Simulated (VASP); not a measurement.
# ZrTa3 (Pm-3m) in VASP: single point with PBEsol

Aim: the single point of ZrTa3 with PBEsol.

Everything below comes from runs of VASP 6.6.1. Logs are shortened: lines on timing, memory, paths and dates and some standing lists are left out, and cuts for length are marked.

### Step 1. The cell of the first run

It takes space group Pm-3m (No. 221, cubic). Conventional cell: a = 4.489 Å, b = 4.489 Å, c = 4.489 Å, α = 90.00°, β = 90.00°, γ = 90.00°. Zr (site symmetry m-3m) has 12 Ta at 3.17 Å within 4.2 Å. Ta (site symmetry 4/mmm) has 4 Zr at 3.17 Å and 8 Ta at 3.17 Å within 4.2 Å.

### Step 2. Single point, PBEsol (Os replaced by Ta, lengths x 1.077, strained)

File INCAR:

```
PREC = Accurate
ENCUT = 520
EDIFF = 1E-6
ISMEAR = 0
SIGMA = 0.1
LREAL = False
LASPH = True
NELM = 100
ALGO = Normal
ISIF = 2
LWAVE = False
LCHARG = False
GGA = PS
NBANDS = 30
```

File KPOINTS:

```
regular mesh
0
Gamma
  10 10 10
```

File POSCAR:

```
ZrTa3
1.0
    4.4894846657      0.0000000000      0.0000000000
    0.0000000000      4.4894846657      0.0000000000
    0.0000000000      0.0000000000      4.4894846657
Zr Ta
1 3
Direct
    0.0000000000      0.0000000000      0.0000000000
    0.5000000000      0.5000000000      0.0000000000
    0.5000000000      0.0000000000      0.5000000000
    0.0000000000      0.5000000000      0.5000000000
```

Potentials or basis: VASP PAW PBE potentials, release 64 (Zr_sv, Ta_pv).

The run is started by

```sh
$ cat potpaw_PBE.64/Zr_sv/POTCAR potpaw_PBE.64/Ta_pv/POTCAR > POTCAR
$ mpirun -np 1 vasp_std > vasp.out
```

OUTCAR:

```text
PREC = Accurate
   ENCUT = 520
   EDIFF = 1E-6
   ISMEAR = 0
   LREAL = False
   LASPH = True
   NELM = 100
   ISIF = 2
   GGA = PS

 ion  position               nearest neighbor table
   1  0.000  0.000  0.000-   2 3.17   3 3.17   4 3.17   3 3.17   4 3.17   2 3.17   4 3.17   4 3.17
                             2 3.17   3 3.17   3 3.17   2 3.17
   2  0.500  0.500  0.000-   1 3.17   3 3.17   4 3.17   3 3.17   4 3.17   1 3.17   3 3.17   3 3.17
                             1 3.17   4 3.17   4 3.17   1 3.17
   3  0.500  0.000  0.500-   1 3.17   2 3.17   4 3.17   1 3.17   2 3.17   2 3.17   4 3.17   2 3.17
                             1 3.17   4 3.17   1 3.17   4 3.17
   4  0.000  0.500  0.500-   1 3.17   2 3.17   3 3.17   1 3.17   2 3.17   1 3.17   3 3.17   1 3.17
                             2 3.17   3 3.17   2 3.17   3 3.17

  LATTYP: Found a simple cubic cell.
 ALAT       =     4.4894846657

  Lattice vectors:

 A1 = (   4.4894846657,   0.0000000000,   0.0000000000)
 A2 = (   0.0000000000,   4.4894846657,   0.0000000000)
 A3 = (   0.0000000000,   0.0000000000,   4.4894846657)

Analysis of symmetry for initial positions (statically):
=====================================================================
 Subroutine PRICEL returns:
 Original cell was already a primitive cell.

 Routine SETGRP: Setting up the symmetry group for a
 simple cubic supercell.

 Subroutine GETGRP returns: Found 48 space group operations
 (whereof 48 operations were pure point group operations)
 out of a pool of 48 trial point group operations.

The static configuration has the point symmetry O_h .

Analysis of symmetry for dynamics (positions and initial velocities):
=====================================================================
 Subroutine PRICEL returns:
 Original cell was already a primitive cell.

 Routine SETGRP: Setting up the symmetry group for a
 simple cubic supercell.

 Subroutine GETGRP returns: Found 48 space group operations
 (whereof 48 operations were pure point group operations)
 out of a pool of 48 trial point group operations.

The dynamic configuration has the point symmetry O_h .

 Subroutine INISYM returns: Found 48 space group operations
 (whereof 48 operations are pure point group operations),
 and found     1 'primitive' translations

----------------------------------------------------------------------------------------

                                     Primitive cell

  volume of cell :      90.4877

  direct lattice vectors                    reciprocal lattice vectors
     4.489484666  0.000000000  0.000000000     0.222742714  0.000000000  0.000000000
     0.000000000  4.489484666  0.000000000     0.000000000  0.222742714  0.000000000
     0.000000000  0.000000000  4.489484666     0.000000000  0.000000000  0.222742714

  length of vectors
     4.489484666  4.489484666  4.489484666     0.222742714  0.222742714  0.222742714

  position of ions in fractional coordinates (direct lattice)
     0.000000000  0.000000000  0.000000000
     0.500000000  0.500000000  0.000000000
     0.500000000  0.000000000  0.500000000
     0.000000000  0.500000000  0.500000000

  ion indices of the primitive-cell ions
   primitive index   ion index
                 1           1
                 2           2
                 3           3
                 4           4

----------------------------------------------------------------------------------------

 KPOINTS: regular mesh

Automatic generation of k-mesh.
 Grid dimensions read from file:
 generate k-points for:   10   10   10

 Generating k-lattice:

  Cartesian coordinates                     Fractional coordinates (reciprocal lattice)
     0.022274271  0.000000000  0.000000000     0.100000000  0.000000000  0.000000000
     0.000000000  0.022274271  0.000000000     0.000000000  0.100000000  0.000000000
     0.000000000  0.000000000  0.022274271     0.000000000  0.000000000  0.100000000

  Length of vectors
     0.022274271  0.022274271  0.022274271

  Shift w.r.t. Gamma in fractional coordinates (k-lattice)
     0.000000000  0.000000000  0.000000000

 Subroutine IBZKPT returns following result:
 ===========================================

 Found     56 irreducible k-points:

 Following reciprocal coordinates:
            Coordinates               Weight
  0.000000  0.000000  0.000000      1.000000
  0.100000  0.000000  0.000000      6.000000
  0.200000  0.000000  0.000000      6.000000
  0.300000  0.000000  0.000000      6.000000
  0.400000  0.000000  0.000000      6.000000
  0.500000  0.000000  0.000000      3.000000
[... 16 lines left out ...]
  0.200000  0.100000  0.100000     24.000000
  0.300000  0.100000  0.100000     24.000000
 [... further k-points ...]
   k-points           NKPTS =     56   k-points in BZ     NKDIM =     56   number of bands    NBANDS=     30
   number of dos      NEDOS =    301   number of ions     NIONS =      4
   total plane-waves  NPLWV =  46656
   dimension x,y,z NGX =    36 NGY =   36 NGZ =   36
   dimension x,y,z NGXF=    72 NGYF=   72 NGZF=   72
   ions per type =               1   3
   NGX,Y,Z   is equivalent  to a cutoff of  13.33, 13.33, 13.33 a.u.
   NGXF,Y,Z  is equivalent  to a cutoff of  26.66, 26.66, 26.66 a.u.
 SYSTEM =  unknown system
   PREC   = accura    normal or accurate (medium, high low for compatibility)
   ISTART =      0    job   : 0-new  1-cont  2-samecut
   ICHARG =      2    charge: 1-file 2-atom 10-const
   ISPIN  =      1    spin polarized calculation?
   LNONCOLLINEAR =      F non collinear calculations
   LSORBIT =      F    spin-orbit coupling
   LASPH  =      T    aspherical Exc in radial PAW
   ENCUT  =  520.0 eV  38.22 Ry    6.18 a.u.   8.35  8.35  8.35*2*pi/ulx,y,z
   NELM   =    100;   NELMIN=  2; NELMDL= -5     # of ELM steps
   EDIFF  = 0.1E-05   stopping-criterion for ELM
   LREAL  =      F    real-space projection
   EDIFFG = 0.1E-04   stopping-criterion for IOM
   NSW    =      0    number of steps for IOM
   IBRION =     -1    ionic relax: 0-MD 1-quasi-New 2-CG
   NFREE  =      0    steps in history (QN), initial steepest desc. (CG)
   ISIF   =      2    stress and relaxation
   ISYM   =      2    0-nonsym 1-usesym 2-fastsym
   POTIM  = 0.5000    time-step for ionic-motion
   TEBEG  =    0.0;   TEEND  =   0.0 temperature during run
   PSTRESS=    0.0 pullay stress
   NELECT =      45.0000    total number of electrons
   NUPDOWN=      -1.0000    fix difference up-down
   EMIN   =  10.00;   EMAX   =-10.00  energy-range for DOS
   EFERMI =   0.00;   METHOD = LEGACY
   ISMEAR =     0;   SIGMA  =   0.10  broadening in eV -4-tet -1-fermi 0-gaus
   EFERMI_NEDOS =   21; number of points for ismear=-14 and -15
   IALGO  =     38    algorithm
   IMIX   =      4    mixing-type and parameters
     AMIX     =   0.40;   BMIX     =  1.00
     AMIX_MAG =   1.60;   BMIX_MAG =  1.00
  volume/ion in A,a.u.               =      22.62       152.66
  Fermi-wavevector in a.u.,A,eV,Ry     =   1.297027  2.451027 22.888813  1.682280
  Thomas-Fermi vector in A             =   2.428446
   LORBIT       =      0    0 simple, 1 ext, 2 COOP (PROOUT), +10 PAW based schemes
   GGA     = PS    functional components
   LHFCALC =     F    Hartree Fock is set to
   AEXX    =    0.0000 exact exchange contribution
   IVDW    =     0    specifies the selected vdW correction
   LEPSILON=     F    determine dielectric tensor
   LRPA    =     F    only Hartree local field effects (RPA)
 non-spin polarized calculation
 Gauss-broadening in eV      SIGMA  =   0.10
  energy-cutoff  :      520.00
  volume of cell :       90.49
 maximum number of plane-waves:      2469
 NGX is ok and might be reduce to    36
   NGX = 17   NGY = 17   NGZ = 17

 number of electron      44.9999990 magnetization

 Free energy of the ion-electron system (eV)
  ---------------------------------------------------
  ext. energy  EPLUGINS =         0.00000000
  ---------------------------------------------------
  free energy    TOTEN  =       -44.53024090 eV

  energy without entropy =      -44.50056273  energy(sigma->0) =      -44.51540182

 E-fermi :   5.2187     XC(G=0): -11.5374

 val. band max:        5.2147289944   @ k =   0.4000   0.3000   0.2000
 cond. band min:       5.2188944528   @ k =   0.5000   0.5000   0.4000
 fundamental gap:      0.0041654583
 Fermi energy:         5.2186872899

 k-point     1 :       0.0000    0.0000    0.0000
  band No.  band energies     occupation
      1     -43.2475      2.00000
      2     -29.3946      2.00000
      3     -29.3946      2.00000
      4     -29.3946      2.00000
      5     -29.1746      2.00000
      6     -29.1746      2.00000
[... 22 lines left out ...]
     29       9.6998      0.00000
     30      10.1034      0.00000

 k-point     2 :       0.1000    0.0000    0.0000
  band No.  band energies     occupation
      1     -43.2474      2.00000
      2     -29.3894      2.00000
      3     -29.3894      2.00000
      4     -29.3863      2.00000
      5     -29.1761      2.00000
      6     -29.1761      2.00000
[... 22 lines left out ...]
     29       9.4865      0.00000
     30       9.8664      0.00000

 k-point     3 :       0.2000    0.0000    0.0000
  band No.  band energies     occupation
      1     -43.2474      2.00000
      2     -29.3750      2.00000
      3     -29.3750      2.00000
      4     -29.3621      2.00000
      5     -29.1811      2.00000
      6     -29.1811      2.00000
[... 22 lines left out ...]
     29       8.8172      0.00000
     30       9.2423      0.00000

 k-point     4 :       0.3000    0.0000    0.0000
  band No.  band energies     occupation
      1     -43.2474      2.00000
      2     -29.3545      2.00000
      3     -29.3545      2.00000
      4     -29.3243      2.00000
      5     -29.1899      2.00000
      6     -29.1899      2.00000
[... 616 lines left out ...]
     29       9.0540      0.00000
     30       9.4607      0.00000

 k-point    23 :       0.2000    0.1000    0.1000
  band No.  band energies     occupation
      1     -43.2474      2.00000
      2     -29.3920      2.00000
      3     -29.3535      2.00000
      4     -29.3374      2.00000
      5     -29.1992      2.00000
      6     -29.1887      2.00000
[... 22 lines left out ...]
     29       8.5641      0.00000
     30       8.9488      0.00000

 k-point    24 :       0.3000    0.1000    0.1000
  band No.  band energies     occupation
      1     -43.2474      2.00000
      2     -29.3765      2.00000
      3     -29.3335      2.00000
      4     -29.3034      2.00000
      5     -29.2162      2.00000
      6     -29.1961      2.00000
[... 22 lines left out ...]
     29       8.1458      0.00000
     30       8.3878      0.00000

 [... further k-points ...]

------------------------ aborting loop because EDIFF is reached ----------------------------------------

  FORCE on cell =-STRESS in cart. coord.  units (eV):
  Direction    XX          YY          ZZ          XY          YZ          ZX
  --------------------------------------------------------------------------------------
  -------------------------------------------------------------------------------------
  Total      -11.9581442    -11.9581442    -11.9581442      0.0000000      0.0000000      0.0000000
  in kB     -211.7312148   -211.7312148   -211.7312148      0.0000000      0.0000000      0.0000000
  external PRESSURE =    -211.7312148 kB  Pullay stress =       0.0000000 kB

 VOLUME and BASIS-vectors are now :
 -----------------------------------------------------------------------------
  energy-cutoff  :      520.00
  volume of cell :       90.49
      direct lattice vectors                 reciprocal lattice vectors
     4.489484666  0.000000000  0.000000000     0.222742714  0.000000000  0.000000000
     0.000000000  4.489484666  0.000000000     0.000000000  0.222742714  0.000000000
     0.000000000  0.000000000  4.489484666     0.000000000  0.000000000  0.222742714

 POSITION                                       TOTAL-FORCE (eV/Angst)
 -----------------------------------------------------------------------------------
      0.00000      0.00000      0.00000         0.000000      0.000000      0.000000
      2.24474      2.24474      0.00000         0.000000      0.000000      0.000000
      2.24474      0.00000      2.24474         0.000000      0.000000      0.000000
      0.00000      2.24474      2.24474         0.000000      0.000000      0.000000
 -----------------------------------------------------------------------------------
    total drift:                                0.000000      0.000000      0.000000

  FREE ENERGIE OF THE ION-ELECTRON SYSTEM (eV)
  ---------------------------------------------------
  free  energy   TOTEN  =       -44.5302409042 eV

  energy  without entropy=      -44.5005627321  energy(sigma->0) =      -44.51540182
```

Run time: 1.9 min. Hardware: 1 thread of Intel Xeon Platinum 8259CL at 2.50GHz (Skylake/Cascade Lake), shared host; peak memory 0.29 GiB.

Results:

```yaml
Free_energy: -44.5302 eV
Pressure: -21.2 GPa
Band_gap_on_the_k_mesh: zero (an odd number of electrons rules out a gap without spin polarisation)
```

Levels at points of the mesh, in eV from the Fermi level:
| k point | band 19 | band 20 | band 21 | band 22 | band 23 | band 24 | band 25 | band 26 | band 27 | band 28 |
| --- | --- | --- | --- | --- | --- | --- | --- | --- | --- | --- |
| (0.00, 0.00, 0.00) | -2.47 | -2.47 | 0.58 | 0.58 | 0.58 | 2.32 | 2.32 | 2.32 | 2.90 | 2.90 |
| (0.50, 0.00, 0.00) | -1.09 | -0.85 | -0.85 | -0.82 | -0.82 | 0.61 | 0.86 | 1.49 | 1.97 | 1.97 |
| (0.50, 0.50, 0.00) | -0.77 | -0.77 | -0.73 | -0.62 | -0.62 | -0.49 | -0.32 | 1.45 | 1.49 | 1.49 |
| (0.50, 0.50, 0.50) | 0.24 | 0.24 | 0.24 | 0.44 | 0.44 | 0.44 | 0.58 | 0.58 | 0.58 | 0.63 |

Caveat: the cell differs from its parent crystal (Os replaced by Ta, lengths x 1.077, strained); the cell stands under tension; the PAW data sets were made with another functional, which shifts forces and pressure a little; spin-orbit coupling is left out, which moves the levels of the heavy elements.
